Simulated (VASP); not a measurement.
# Ti6CO in VASP: single point with PBE+D4

Aim: the single point of Ti6CO with PBE+D4.

All numbers are computed with VASP 6.6.1; they aren't measurements. Logs are shortened: lines on timing, memory, paths and dates and some standing lists are left out, and cuts for length are marked.

## Step 1: The cell of the first run

The cell holds a slab with vacuum, 8 atoms: a = 4.604 Å, b = 4.604 Å, c = 22.497 Å, α = 90.00°, β = 90.00°, γ = 120.00°.

## Step 2: Single point, PBE+D4

The input, INCAR:

```
SYSTEM = Ti6CO
  PREC = Accurate
  ENCUT = 520
  EDIFF = 1E-6
  ISMEAR = 0
  SIGMA = 0.1
  LREAL = .FALSE.
  LASPH = .TRUE.
  NELM = 120
  ALGO = Normal
  ISIF = 2
  LWAVE = .FALSE.
  LCHARG = .FALSE.
  LDIPOL = .TRUE.
  IDIPOL = 3
  DIPOL = 0.5 0.5 0.319
  GGA = PE
  IVDW = 13
  NBANDS = 51
  GGA_COMPAT = .FALSE.
  NELMDL = -8
```

The input, KPOINTS:

```
Automatic mesh
0
G
  6 6 1
  0 0 0
```

The input, POSCAR:

```
Ti6CO
1.0
    4.6037402164      0.0000000000      0.0000000000
   -2.3018701082      3.9869559799      0.0000000000
    0.0000000000      0.0000000000     22.4968206792
Ti C O
6 1 1
Direct
    0.6666666667      0.3333333333      0.1778029019
    0.3333333333      0.6666666667      0.2195747837
    0.0000000000      0.0000000000      0.2613466656
    0.6666666667      0.3333333333      0.2980472718
    0.3333333333      0.6666666667      0.3304570052
    0.0000000000      0.0000000000      0.3776898434
    0.4194874482      0.8389748963      0.4416988881
    0.5805125518      1.1610251037      0.4416988881
```

Potentials or basis: VASP PAW PBE potentials, release 64 (Ti_sv, C, O).

Started as:

```console
$ cat potpaw_PBE.64/Ti_sv/POTCAR potpaw_PBE.64/C/POTCAR potpaw_PBE.64/O/POTCAR > POTCAR
$ mpirun -np 1 vasp_std > vasp.out
```

OUTCAR:

```text
SYSTEM = Ti6CO
   PREC = Accurate
   ENCUT = 520
   EDIFF = 1E-6
   ISMEAR = 0
   LREAL = .FALSE.
   LASPH = .TRUE.
   NELM = 120
   ISIF = 2
   GGA = PE
   IVDW = 13
   NELMDL = -8

 ion  position               nearest neighbor table
   1  0.667  0.333  0.178-   4 2.71   2 2.82   2 2.82   2 2.82
   2  0.333  0.667  0.220-   5 2.49   1 2.82   1 2.82   3 2.82   1 2.82   3 2.82   3 2.82
   3  0.000  0.000  0.261-   6 2.62   4 2.78   4 2.78   4 2.78   2 2.82   2 2.82   2 2.82
   4  0.667  0.333  0.298-   1 2.71   5 2.76   5 2.76   5 2.76   3 2.78   3 2.78   3 2.78
   5  0.333  0.667  0.330-   2 2.49   4 2.76   4 2.76   4 2.76   6 2.86   6 2.86   6 2.86
   6  0.000  0.000  0.378-   3 2.62   5 2.86   5 2.86   5 2.86
   7  0.419  0.839  0.442-   8 1.28
   8  0.581  0.161  0.442-   7 1.28

  LATTYP: Found a hexagonal cell.
 ALAT       =     4.6037402164
 C/A-ratio  =     4.8866399105

  Lattice vectors:

 A1 = (   4.6037402164,   0.0000000000,   0.0000000000)
 A2 = (  -2.3018701082,   3.9869559799,   0.0000000000)
 A3 = (   0.0000000000,   0.0000000000,  22.4968206792)

Analysis of symmetry for initial positions (statically):
=====================================================================
 Subroutine PRICEL returns:
 Original cell was already a primitive cell.

 Routine SETGRP: Setting up the symmetry group for a
 hexagonal supercell.

 Subroutine GETGRP returns: Found  2 space group operations
 (whereof  2 operations were pure point group operations)
 out of a pool of 24 trial point group operations.

The static configuration has the point symmetry C_1h.

Analysis of symmetry for dynamics (positions and initial velocities):
=====================================================================
 Subroutine PRICEL returns:
 Original cell was already a primitive cell.

 Routine SETGRP: Setting up the symmetry group for a
 hexagonal supercell.

 Subroutine GETGRP returns: Found  2 space group operations
 (whereof  2 operations were pure point group operations)
 out of a pool of 24 trial point group operations.

The dynamic configuration has the point symmetry C_1h.

 Subroutine INISYM returns: Found  2 space group operations
 (whereof  2 operations are pure point group operations),
 and found     1 'primitive' translations

----------------------------------------------------------------------------------------

                                     Primitive cell

  volume of cell :     412.9271

  direct lattice vectors                    reciprocal lattice vectors
     4.603740216  0.000000000  0.000000000     0.217214689  0.125408959  0.000000000
    -2.301870108  3.986955980  0.000000000     0.000000000  0.250817918  0.000000000
     0.000000000  0.000000000 22.496820679     0.000000000  0.000000000  0.044450725

  length of vectors
     4.603740216  4.603740216 22.496820679     0.250817918  0.250817918  0.044450725

  position of ions in fractional coordinates (direct lattice)
     0.666666667  0.333333333  0.177802902
     0.333333333  0.666666667  0.219574784
     0.000000000  0.000000000  0.261346666
     0.666666667  0.333333333  0.298047272
     0.333333333  0.666666667  0.330457005
     0.000000000  0.000000000  0.377689843
     0.419487448  0.838974896  0.441698888
     0.580512552  0.161025104  0.441698888

  ion indices of the primitive-cell ions
   primitive index   ion index
                 1           1
                 2           2
                 3           3
                 4           4
                 5           5
                 6           6
                 7           7
                 8           8

----------------------------------------------------------------------------------------

 KPOINTS: Automatic mesh

Automatic generation of k-mesh.
 Grid dimensions read from file:
 generate k-points for:    6    6    1

 Generating k-lattice:

  Cartesian coordinates                     Fractional coordinates (reciprocal lattice)
     0.036202448  0.020901493  0.000000000     0.166666667  0.000000000  0.000000000
     0.000000000  0.041802986  0.000000000     0.000000000  0.166666667  0.000000000
     0.000000000  0.000000000  0.044450725     0.000000000  0.000000000  1.000000000

  Length of vectors
     0.041802986  0.041802986  0.044450725

  Shift w.r.t. Gamma in fractional coordinates (k-lattice)
     0.000000000  0.000000000  0.000000000

 Subroutine IBZKPT returns following result:
 ===========================================

 Found     13 irreducible k-points:

 Following reciprocal coordinates:
            Coordinates               Weight
  0.000000  0.000000  0.000000      1.000000
  0.166667  0.000000  0.000000      4.000000
  0.000000  0.166667  0.000000      2.000000
  0.333333  0.000000  0.000000      4.000000
  0.000000  0.333333  0.000000      2.000000
  0.500000 -0.000000  0.000000      2.000000
  0.000000  0.500000  0.000000      1.000000
  0.166667  0.166667  0.000000      4.000000
 -0.333333  0.166667  0.000000      2.000000
  0.333333  0.166667  0.000000      4.000000
 -0.166667  0.500000  0.000000      4.000000
  0.500000  0.333333  0.000000      4.000000
  0.333333  0.333333  0.000000      2.000000
   k-points           NKPTS =     13   k-points in BZ     NKDIM =     13   number of bands    NBANDS=     51
   number of dos      NEDOS =    301   number of ions     NIONS =      8
   total plane-waves  NPLWV = 217728
   dimension x,y,z NGX =    36 NGY =   36 NGZ =  168
   dimension x,y,z NGXF=    72 NGYF=   72 NGZF=  336
   ions per type =               6   1   1
   NGX,Y,Z   is equivalent  to a cutoff of  13.00, 13.00, 12.41 a.u.
   NGXF,Y,Z  is equivalent  to a cutoff of  26.00, 26.00, 24.83 a.u.
 SYSTEM =  Ti6CO
   PREC   = accura    normal or accurate (medium, high low for compatibility)
   ISTART =      0    job   : 0-new  1-cont  2-samecut
   ICHARG =      2    charge: 1-file 2-atom 10-const
   ISPIN  =      1    spin polarized calculation?
   LNONCOLLINEAR =      F non collinear calculations
   LSORBIT =      F    spin-orbit coupling
   LASPH  =      T    aspherical Exc in radial PAW
   ENCUT  =  520.0 eV  38.22 Ry    6.18 a.u.   8.56  8.56 41.83*2*pi/ulx,y,z
   NELM   =    120;   NELMIN=  2; NELMDL= -8     # of ELM steps
   EDIFF  = 0.1E-05   stopping-criterion for ELM
   LREAL  =      F    real-space projection
   EDIFFG = 0.1E-04   stopping-criterion for IOM
   NSW    =      0    number of steps for IOM
   IBRION =     -1    ionic relax: 0-MD 1-quasi-New 2-CG
   NFREE  =      0    steps in history (QN), initial steepest desc. (CG)
   ISIF   =      2    stress and relaxation
   ISYM   =      2    0-nonsym 1-usesym 2-fastsym
   POTIM  = 0.5000    time-step for ionic-motion
   TEBEG  =    0.0;   TEEND  =   0.0 temperature during run
   PSTRESS=    0.0 pullay stress
   NELECT =      82.0000    total number of electrons
   NUPDOWN=      -1.0000    fix difference up-down
   EMIN   =  10.00;   EMAX   =-10.00  energy-range for DOS
   EFERMI =   0.00;   METHOD = LEGACY
   ISMEAR =     0;   SIGMA  =   0.10  broadening in eV -4-tet -1-fermi 0-gaus
   EFERMI_NEDOS =   21; number of points for ismear=-14 and -15
   IALGO  =     38    algorithm
   IMIX   =      4    mixing-type and parameters
     AMIX     =   0.40;   BMIX     =  1.00
     AMIX_MAG =   1.60;   BMIX_MAG =  1.00
  volume/ion in A,a.u.               =      51.62       348.32
  Fermi-wavevector in a.u.,A,eV,Ry     =   0.955113  1.804903 12.411803  0.912242
  Thomas-Fermi vector in A             =   2.083922
   LORBIT       =      0    0 simple, 1 ext, 2 COOP (PROOUT), +10 PAW based schemes
   GGA     = PE    functional components
   LHFCALC =     F    Hartree Fock is set to
   AEXX    =    0.0000 exact exchange contribution
   IVDW    =    13    specifies the selected vdW correction
   LEPSILON=     F    determine dielectric tensor
   LRPA    =     F    only Hartree local field effects (RPA)
 non-spin polarized calculation
 Gauss-broadening in eV      SIGMA  =   0.10
  energy-cutoff  :      520.00
  volume of cell :      412.93
 maximum number of plane-waves:     11163
 NGX is ok and might be reduce to    36
   NGX = 17   NGY = 17   NGZ = 83

 dipolmoment           0.000000      0.000000     -0.070193 electrons x Angstroem

 number of electron      81.9999983 magnetization

 dipolmoment           0.000000      0.000000      0.116560 electrons x Angstroem

 Free energy of the ion-electron system (eV)
  ---------------------------------------------------
  ext. energy  EPLUGINS =         0.00000000
  ---------------------------------------------------
  free energy    TOTEN  =       -56.44744028 eV

  energy without entropy =      -56.35833562  energy(sigma->0) =      -56.40288795

 E-fermi :  -0.4849     XC(G=0):  -4.2787

 val. band max:       -0.4920976899   @ k =   0.1667   0.0000   0.0000
 cond. band min:      -0.4627392823   @ k =   0.3333   0.3333   0.0000
 fundamental gap:      0.0293584076
 Fermi energy:        -0.4848551784

 k-point     1 :       0.0000    0.0000    0.0000
  band No.  band energies     occupation
      1     -57.5438      2.00000
      2     -57.5416      2.00000
      3     -56.9812      2.00000
      4     -56.8559      2.00000
      5     -56.7865      2.00000
      6     -56.6823      2.00000
[... 43 lines left out ...]
     50       1.2717      0.00000
     51       1.3341      0.00000

 k-point     2 :       0.1667    0.0000    0.0000
  band No.  band energies     occupation
      1     -57.5431      2.00000
      2     -57.5412      2.00000
      3     -56.9730      2.00000
      4     -56.8583      2.00000
      5     -56.7911      2.00000
      6     -56.6848      2.00000
[... 43 lines left out ...]
     50       1.2532      0.00000
     51       1.2812      0.00000

 k-point     3 :       0.0000    0.1667    0.0000
  band No.  band energies     occupation
      1     -57.5431      2.00000
      2     -57.5412      2.00000
      3     -56.9730      2.00000
      4     -56.8583      2.00000
      5     -56.7911      2.00000
      6     -56.6848      2.00000
[... 43 lines left out ...]
     50       1.2463      0.00000
     51       1.3124      0.00000
[... 433 lines left out ...]
 k-point    12 :       0.5000    0.3333    0.0000
  band No.  band energies     occupation
      1     -57.5409      2.00000
      2     -57.5404      2.00000
      3     -56.9427      2.00000
      4     -56.8677      2.00000
      5     -56.8086      2.00000
      6     -56.6922      2.00000
[... 43 lines left out ...]
     50       0.9372      0.00000
     51       1.1879      0.00000

 k-point    13 :       0.3333    0.3333    0.0000
  band No.  band energies     occupation
      1     -57.5404      2.00000
      2     -57.5404      2.00000
      3     -56.9368      2.00000
      4     -56.8681      2.00000
      5     -56.8135      2.00000
      6     -56.6933      2.00000
[... 43 lines left out ...]
     50       0.8687      0.00000
     51       0.9517      0.00000

------------------------ aborting loop because EDIFF is reached ----------------------------------------

 vacuum level on the upper side and lower side of the slab       (xc-potential included)         0.400        -0.718

  DFT-D4 for vdW energy calculation

  Edisp (eV):   -1.00486

  FORCE on cell =-STRESS in cart. coord.  units (eV):
  Direction    XX          YY          ZZ          XY          YZ          ZX
  --------------------------------------------------------------------------------------
  -------------------------------------------------------------------------------------
  Total      -5.10409    -9.13810    -3.29419     0.00000    -0.72628     0.00000
  in kB     -19.80411   -35.45628   -12.78160     0.00000    -2.81800     0.00000
  external pressure =      -22.68 kB  Pullay stress =        0.00 kB

 VOLUME and BASIS-vectors are now :
 -----------------------------------------------------------------------------
  energy-cutoff  :      520.00
  volume of cell :      412.93
      direct lattice vectors                 reciprocal lattice vectors
     4.603740216  0.000000000  0.000000000     0.217214689  0.125408959  0.000000000
    -2.301870108  3.986955980  0.000000000     0.000000000  0.250817918  0.000000000
     0.000000000  0.000000000 22.496820679     0.000000000  0.000000000  0.044450725

 POSITION                                       TOTAL-FORCE (eV/Angst)
 -----------------------------------------------------------------------------------
      2.30187      1.32899      4.00000        -0.000000      0.055470      0.237694
     -0.00000      2.65797      4.93973        -0.000000     -0.049450      0.402947
      0.00000      0.00000      5.87947        -0.000000      0.062810     -0.483411
      2.30187      1.32899      6.70512        -0.000000      0.036593     -0.549692
     -0.00000      2.65797      7.43423        -0.000000      0.043146      0.956367
      0.00000      0.00000      8.49682        -0.000000      0.112009      0.796251
      0.00000      3.34496      9.93682         0.000000      3.805620     -1.652823
      2.30187      0.64200      9.93682         0.000000     -4.066198      0.292668
 -----------------------------------------------------------------------------------
    total drift:                                0.000008      0.000519      0.000582

  FREE ENERGIE OF THE ION-ELECTRON SYSTEM (eV)
  ---------------------------------------------------
  free  energy   TOTEN  =       -57.4523033178 eV

  energy  without entropy=      -57.3631986519  energy(sigma->0) =      -57.40775098

 vacuum level on the upper side and lower side of the slab         3.933         2.787
```

It took 8.4 min on 1 thread of Intel Xeon 6975P-C (Granite Rapids), shared host; peak memory 0.59 GiB.

What came out:

* Free energy: -57.4523 eV
* Largest force: 4.149 eV/Å
* Band gap on the k mesh: zero (band 41 reaches -0.38 eV, above the bottom of band 42 at -0.55 eV)
* Dispersion energy per atom: -0.126 eV

Forces in eV/Å, atoms in the order of the input:
```
Ti   0.000  0.055  0.238
Ti   0.000 -0.049  0.403
Ti   0.000  0.063 -0.483
Ti   0.000  0.037 -0.550
Ti   0.000  0.043  0.956
Ti   0.000  0.112  0.796
C    0.000  3.806 -1.653
O    0.000 -4.066  0.293
```

Levels at points of the mesh, in eV from the Fermi level:
| k point | band 39 | band 40 | band 41 | band 42 | band 43 | band 44 |
| --- | --- | --- | --- | --- | --- | --- |
| (0.00, 0.00, 0.00) | -0.46 | -0.31 | -0.18 | -0.06 | -0.03 | 0.09 |
| (0.50, 0.00, 0.00) | -0.30 | -0.24 | -0.12 | 0.02 | 0.29 | 0.33 |
| (0.00, 0.50, 0.00) | -0.24 | -0.18 | -0.12 | -0.06 | 0.09 | 0.21 |
